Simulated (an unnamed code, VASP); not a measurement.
# MoSe2 in two plane-wave programs, part 2 of 2

Aim: how closely do two programs agree when they are given the same cell, functional and k mesh?  The cell comes out of the VASP series on this material, whose earlier steps may have relaxed, scaled or displaced it; both programs get it as it stands.

VASP 6.6.1 and the unnamed code.

So far: Set-up; the unnamed code: band structure, HSE06.

## 3. VASP: band structure, HSE06

Level of this step: HSE06, no spin polarisation; plane waves and PAW (Mo_sv, Se) (VASP).

The same cell, functional, mesh and smearing now go to VASP, with its own data sets and cutoff.

Lines of VASP's logs that name or quote its potential files are left out.

INCAR

```
SYSTEM = MoSe2
PREC = Accurate
ENCUT = 400
EDIFF = 1E-06
NELM = 100
ISMEAR = 0
SIGMA = 0.05
LREAL = .FALSE.
ALGO = Normal
LHFCALC = .TRUE.
AEXX = 0.25
GGA = PE
HFSCREEN = 0.2
LASPH = .TRUE.
NBANDS = 32
PRECFOCK = Fast
LORBIT = 11
LWAVE = .FALSE.
LCHARG = .FALSE.
KPAR = 2
```

POSCAR

```
MoSe2
1.0
    3.2649915246      0.0000000000      0.0000000000
   -1.6324957624      2.8275656034      0.0000000000
    0.0000000000      0.0000000000     13.7693062551
Mo Se
2 4
Direct
    0.3333333333      0.6666666667      0.2500000000
    0.6666666667      0.3333333333      0.7500000000
    0.3333333333      0.6666666667      0.6292567208
    0.6666666667      0.3333333333      0.1292567208
    0.3333333333      0.6666666667      0.8707432792
    0.6666666667      0.3333333333      0.3707432792
```

KPOINTS

```
Automatic mesh
0
Gamma
5 5 1
0 0 0
```

KPOINTS_OPT

```
Line mode
6
Line-mode
Reciprocal
  0.00000000   0.00000000   0.00000000 GAMMA
  0.50000000   0.00000000   0.00000000 M

  0.50000000   0.00000000   0.00000000 M
  0.33333333   0.33333333   0.00000000 K

  0.33333333   0.33333333   0.00000000 K
  0.00000000   0.00000000   0.00000000 GAMMA

  0.00000000   0.00000000   0.00000000 GAMMA
  0.00000000   0.00000000   0.50000000 A

  0.00000000   0.00000000   0.50000000 A
  0.50000000   0.00000000   0.50000000 L

  0.50000000   0.00000000   0.50000000 L
  0.33333333   0.33333333   0.50000000 H

  0.33333333   0.33333333   0.50000000 H
  0.00000000   0.00000000   0.50000000 A

  0.50000000   0.00000000   0.50000000 L
  0.50000000   0.00000000   0.00000000 M

  0.33333333   0.33333333   0.00000000 K
  0.33333333   0.33333333   0.50000000 H
```

The projector-augmented-wave data sets are Mo_sv and Se (PBE family, release 64).

Launch:

```
$ mpirun -np 4 vasp_std
```

Numbers of over 12 decimals in the logs are rounded to 6 here.

Output:

```text
[banner, memory and clock lines left out]
running    4 mpi-ranks, on    1 nodes
 distrk:  each k-point on    2 cores,    2 groups
 distr:  one band on    1 cores,    2 groups

 POSCAR found type information on POSCAR MoSe
 POSCAR found :  2 types and       6 ions
 LDA part: xc-table for (Slater+PW92), standard interpolation
 found WAVECAR, reading the header
 POSCAR, INCAR and KPOINTS ok, starting setup
 FFT: planning ... GRIDC
 FFT: planning ... GRID_SOFT
 FFT: planning ... GRID
 reading WAVECAR
 the WAVECAR file was read successfully
 initial charge from wavefunction
 entering main loop
       N       E                     dE             d eps       ncg     rms          rms(c)
DAV:   1    -0.482283313457E+02   -0.48228E+02   -0.16499E+00   320   0.752E+00    0.379E+00
DAV:   2    -0.481777938032E+02    0.50538E-01   -0.22467E-01   328   0.334E+00    0.225E+00
DAV:   3    -0.481891276444E+02   -0.11334E-01   -0.33362E-02   344   0.777E-01    0.130E+00
DAV:   4    -0.481844205600E+02    0.47071E-02   -0.14070E-02   328   0.721E-01    0.688E-01
DAV:   5    -0.481850074484E+02   -0.58689E-03   -0.27533E-03   392   0.234E-01    0.373E-01
DAV:   6    -0.481847496932E+02    0.25776E-03   -0.10356E-03   360   0.198E-01    0.220E-01
DAV:   7    -0.481847800500E+02   -0.30357E-04   -0.94385E-05   392   0.558E-02    0.116E-01
DAV:   8    -0.481847668681E+02    0.13182E-04   -0.65212E-05   352   0.491E-02    0.598E-02
DAV:   9    -0.481847690758E+02   -0.22078E-05   -0.70768E-06   328   0.148E-02    0.331E-02
DAV:  10    -0.481847695272E+02   -0.45138E-06   -0.34262E-06   272   0.104E-02
   1 F= -.48184770E+02 E0= -.48184770E+02  d E =-.174651E-16
 Start KPOINTS_OPT (optional k-point list driver)
k-point batch [1-5\54]
       N       E                     dE             ncg
DAV:   1    -0.590478276736E+03   -0.37074E+04      376
DAV:   2    -0.298906942954E+04   -0.23986E+04      392
DAV:   3    -0.318283166490E+04   -0.19376E+03      384
DAV:   4    -0.319269240857E+04   -0.98607E+01      400
DAV:   5    -0.319335068954E+04   -0.65828E+00      376
DAV:   6    -0.319340983674E+04   -0.59147E-01      392
DAV:   7    -0.319341523753E+04   -0.54008E-02      352
DAV:   8    -0.319341575344E+04   -0.51592E-03      336
DAV:   9    -0.319341580764E+04   -0.54192E-04      288
DAV:  10    -0.319341581366E+04   -0.60279E-05      264
DAV:  11    -0.319341581437E+04   -0.71050E-06      232
[...]
k-point batch [51-54\54]
       N       E                     dE             ncg
DAV:   1     0.122814501162E+04   -0.80819E+04      296
DAV:   2    -0.584799839989E+03   -0.18129E+04      296
DAV:   3    -0.737189193059E+03   -0.15239E+03      312
DAV:   4    -0.745144084605E+03   -0.79549E+01      288
DAV:   5    -0.745448283547E+03   -0.30420E+00      288
DAV:   6    -0.745468588586E+03   -0.20305E-01      288
DAV:   7    -0.745470238438E+03   -0.16499E-02      264
DAV:   8    -0.745470386286E+03   -0.14785E-03      256
DAV:   9    -0.745470399548E+03   -0.13262E-04      184
DAV:  10    -0.745470400736E+03   -0.11886E-05      192
DAV:  11    -0.745470400854E+03   -0.11801E-06      160
```

Hardware: 4 MPI ranks of Intel Xeon Platinum 8375C at 2.90GHz (Ice Lake), shared host.

OUTCAR, selected parts (step 3):

```text
ion  position               nearest neighbor table
   1  0.333  0.667  0.250-   4 2.51   6 2.51   4 2.51   6 2.51   4 2.51   6 2.51
   2  0.667  0.333  0.750-   3 2.51   5 2.51   3 2.51   5 2.51   3 2.51   5 2.51
   3  0.333  0.667  0.629-   2 2.51   2 2.51   2 2.51
   4  0.667  0.333  0.129-   1 2.51   1 2.51   1 2.51
   5  0.333  0.667  0.871-   2 2.51   2 2.51   2 2.51
   6  0.667  0.333  0.371-   1 2.51   1 2.51   1 2.51

  LATTYP: Found a hexagonal cell.
 ALAT       =     3.2649915246
 C/A-ratio  =     4.2172563547

 Subroutine GETGRP returns: Found 24 space group operations
 (whereof 12 operations were pure point group operations)

The static configuration has the point symmetry D_3d.
 The point group associated with its full space group is D_6h.

 Found      5 irreducible k-points:

   k-points           NKPTS =      5   k-points in BZ     NKDIM =     25   number of bands    NBANDS=     32

   dimension x,y,z NGX =    24 NGY =   24 NGZ =   90
   dimension x,y,z NGXF=    48 NGYF=   48 NGZF=  180

   ENCUT  =  400.0 eV  29.40 Ry    5.42 a.u.   5.32  5.32 22.45*2*pi/ulx,y,z

   NELECT =      52.0000    total number of electrons

 k-points in reciprocal lattice and weights: Automatic mesh
   0.00000000  0.00000000  0.00000000       0.040
   0.20000000  0.00000000  0.00000000       0.240
   0.40000000  0.00000000  0.00000000       0.240
   0.20000000  0.20000000  0.00000000       0.240
   0.40000000  0.20000000  0.00000000       0.240

  exchange ACFDT corr.  =         0.00000000  see jH, gK, PRB 81, 115126

 average (electrostatic) potential at core
       1 -70.8432       2 -70.8431       3 -48.9786       4 -48.9786       5 -48.9786
       6 -48.9786

 E-fermi :   5.4977

 k-point     1 :       0.0000    0.0000    0.0000
  band No.  band energies     occupation
    ...
     22       3.8493      2.00000
     23       3.8493      2.00000
     24       3.8607      2.00000
     25       4.2985      2.00000
     26       5.2157      2.00000
     27       8.7734      0.00000
     28       8.7734      0.00000
     29       8.8047      0.00000
     30       8.8047      0.00000
     31       9.0145      0.00000
    ...

 k-point     2 :       0.2000    0.0000    0.0000
  band No.  band energies     occupation
    ...
     22       3.2094      2.00000
     23       3.4864      2.00000
     24       4.1178      2.00000
     25       4.2082      2.00000
     26       4.4925      2.00000
     27       7.4510      0.00000
     28       8.0662      0.00000
     29       8.1264      0.00000
     30       8.2445      0.00000
     31       8.3739      0.00000
    ...

 k-point     3 :       0.4000    0.0000    0.0000
  band No.  band energies     occupation
    ...
     22       3.0534      2.00000
     23       3.8973      2.00000
     24       4.0686      2.00000
     25       4.1530      2.00000
     26       4.2415      2.00000
     27       7.7057      0.00000
     28       7.7489      0.00000
     29       7.7599      0.00000
     30       8.1726      0.00000
     31       8.9599      0.00000
    ...

  energy-cutoff  :      400.00
  volume of cell :      127.12
      direct lattice vectors                 reciprocal lattice vectors
     3.264991525  0.000000000  0.000000000     0.306279509  0.176830557  0.000000000
    -1.632495762  2.827565603  0.000000000     0.000000000  0.353661114  0.000000000
     0.000000000  0.000000000 13.769306255     0.000000000  0.000000000  0.072625300

 POSITION                                       TOTAL-FORCE (eV/Angst)
 -----------------------------------------------------------------------------------
     -0.00000      1.88504      3.44233        -0.000000      0.000000     -0.000000
      1.63250      0.94252     10.32698         0.000000     -0.000000     -0.000000
     -0.00000      1.88504      8.66443        -0.000000     -0.000000      0.152093
      1.63250      0.94252      1.77978        -0.000000     -0.000000      0.152093
     -0.00000      1.88504     11.98953         0.000000      0.000000     -0.152093
      1.63250      0.94252      5.10488        -0.000000      0.000000     -0.152093
 -----------------------------------------------------------------------------------
    total drift:                                0.000004      0.000003      0.000011

  FREE ENERGIE OF THE ION-ELECTRON SYSTEM (eV)
  ---------------------------------------------------
  free  energy   TOTEN  =       -48.1847695272 eV

  energy  without entropy=      -48.1847695272  energy(sigma->0) =      -48.18476953

 total charge
# of ion       s       p       d       tot
------------------------------------------
    1        2.277   6.204   3.917  12.398
    2        2.277   6.204   3.917  12.398
    3        1.491   2.377   0.068   3.936
    4        1.491   2.377   0.068   3.936
    5        1.491   2.377   0.068   3.936
    6        1.491   2.377   0.068   3.936
--------------------------------------------------
tot         10.519  21.916   8.106  40.541

[... 2 further parts left out ...]
```

This run has no spin polarisation, although Mo can carry a moment.

## 4. Differences

Known differences besides the PAW data sets themselves: exact exchange at q = 0 is treated differently, which shows on coarse meshes; VASP keeps PBE cores, the unnamed code makes them for the functional; the data sets hold 92 valence electrons in the unnamed code (default PAW (the set named soft_2) files) and 52 in VASP; the cutoff is 420 eV in the unnamed code and 400 eV in VASP; VASP takes a coarser grid for exact exchange (PRECFOCK = Fast). Total energies have different zeros and are not compared.

Compared:

```tsv
quantity	unnamed code	VASP	difference
gap over the path points (eV)	1.756	1.756	0.000
```

Forces (eV/Å; atoms numbered as in POSCAR):

```tsv
atom	unnamed code x, y, z	VASP x, y, z
Mo1	0.000, 0.000, 0.000	0.000, 0.000, 0.000
Mo2	0.000, 0.000, 0.000	0.000, 0.000, 0.000
Se3	0.000, 0.000, 0.154	0.000, 0.000, 0.152
Se4	0.000, 0.000, 0.154	0.000, 0.000, 0.152
Se5	0.000, 0.000, -0.154	0.000, 0.000, -0.152
Se6	0.000, 0.000, -0.154	0.000, 0.000, -0.152
```

Levels at points of the path, from each program's valence-band top (eV; 4 filled, then empty):

```tsv
k (reciprocal lattice)	unnamed code	VASP
0.000 0.000 0.000	-1.36 -1.35 -0.92 0.00 3.57 3.57 3.60	-1.37 -1.35 -0.92 0.00 3.56 3.56 3.60
0.400 0.000 0.000	-1.32 -1.15 -1.05 -0.96 2.50 2.54 2.55	-1.32 -1.15 -1.06 -0.97 2.49 2.53 2.54
0.400 0.200 0.000	-2.56 -2.31 -0.41 -0.29 2.25 2.35 3.22	-2.56 -2.31 -0.41 -0.29 2.25 2.34 3.23
0.200 0.200 0.000	-1.62 -1.58 -0.91 -0.86 1.76 2.52 2.83	-1.63 -1.58 -0.91 -0.87 1.76 2.52 2.83
0.000 0.000 0.100	-1.36 -1.36 -0.83 -0.01 3.57 3.57 3.60	-1.37 -1.37 -0.83 -0.01 3.56 3.58 3.59
0.000 0.000 0.500	-1.37 -1.37 -0.26 -0.26 3.58 3.58 3.58	-1.38 -1.38 -0.26 -0.25 3.57 3.57 3.60
0.400 0.000 0.500	-1.22 -1.22 -1.01 -1.01 2.52 2.52 2.72	-1.22 -1.22 -1.02 -1.02 2.52 2.52 2.72
0.400 0.200 0.500	-2.46 -2.46 -0.35 -0.35 2.30 2.30 3.35	-2.46 -2.46 -0.35 -0.35 2.30 2.30 3.35
0.200 0.200 0.500	-1.62 -1.62 -0.89 -0.89 2.07 2.07 2.87	-1.62 -1.62 -0.89 -0.89 2.07 2.07 2.87
0.500 0.000 0.400	-1.02 -1.02 -0.87 -0.84 2.52 2.53 2.95	-1.02 -1.02 -0.88 -0.85 2.51 2.52 2.95
```

The forces differ by 0.8 meV/Å r.m.s., which is 1.1 % of the r.m.s. force of 0.07 eV/Å (both taken over all components). Among the levels compared (up to four filled and three empty ones at each point), filled levels agree within 12 meV and empty ones within 20 meV.

## 5. Outcome

| Quantity | Value |
| --- | --- |
| difference in gap over the path points (band structure, HSE06) | -2.0e-4 eV |

What this shows: The difference in gap over the path points is -2.0e-4 eV (band structure, HSE06), within the 0.08 eV picked in this series as the mark of a large difference. Differences of this kind measure data sets and numerical settings, not the functional's error against experiment.

[Lines on the potential files, build, host, timing and source positions are cut from VASP's logs without a mark.]

[Logs are printed without paths, hosts, clocks, repeated set-up lines and the standing remarks that a program may print on its own settings, such as how far it seeks lower states.]

[Hosts, paths, dates, database ids (printed as entryN), source tags and the programs' standing remarks are cut or masked in the printed files.]
